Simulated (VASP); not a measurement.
CaPb:

```xyz
2
Lattice="3.5666 0.0000 0.0000 0.0000 3.5666 0.0000 0.0000 0.0000 4.6275" Properties=species:S:1:pos:R:3 pbc="T T T"
Pb    1.7833    1.7833    2.3138
Ca    0.0000    0.0000    0.0000
```

The cell comes from a database or a generator and needn't be the stable form of this composition.

```yaml
Program: VASP 6.6.1
Task: single point
Functional: PBE
Potentials_or_basis: VASP PAW PBE potentials, release 64 (Pb_d, Ca_sv)
Cutoff: 900 eV
k_mesh: 18 × 18 × 14
Occupations: fermi-dirac, width 0.05 eV
Spin: no spin polarisation
```

On this cell: pressure 1.1 GPa; largest force under 0.003 eV/Å; band gap on the k mesh none (metal or under the smearing width).

The same run follows on a disturbed copy (grid = ENCUT=900 k=18x18x14 ISMEAR=-1 SIGMA=0.05 PREC=Accurate EDIFF=1e-08 LREAL=False ADDGRID=False LASPH=True; atoms moved at random, drawn with an rms of 0.1 Å):

```
Pb Ca
1.0
     3.56664    0.00000    0.00000
     0.00000    3.56664    0.00000
     0.00000    0.00000    4.62751
Pb Ca
1 1
Direct
  0.50945 0.48614 0.48672
  0.02668 0.00493 0.00851
```

What changes?

The energy (extrapolated to zero smearing) moves by +12.1 meV/atom; pressure 1.2 GPa; largest force 0.373 eV/Å; band gap on the k mesh none (metal or under the smearing width).

Forces in eV/Å, atoms in the order of the input:
```
Pb   0.111  0.121  0.335
Ca  -0.111 -0.121 -0.335
```

Stress tensor (GPa, compression positive):
```
1.44 0.05 0.14
0.05 1.44 0.15
0.14 0.15 0.85
```

Run times: of two timed runs behind this (PBE single point; inputs of 2 atoms), the shorter took 9.8 min of wall time and the longer 40 min, on one MPI rank of Intel Xeon Platinum 8488C (Sapphire Rapids). Launch command: `mpirun -np 1 vasp_std > vasp.out`. The hosts were shared with other jobs.
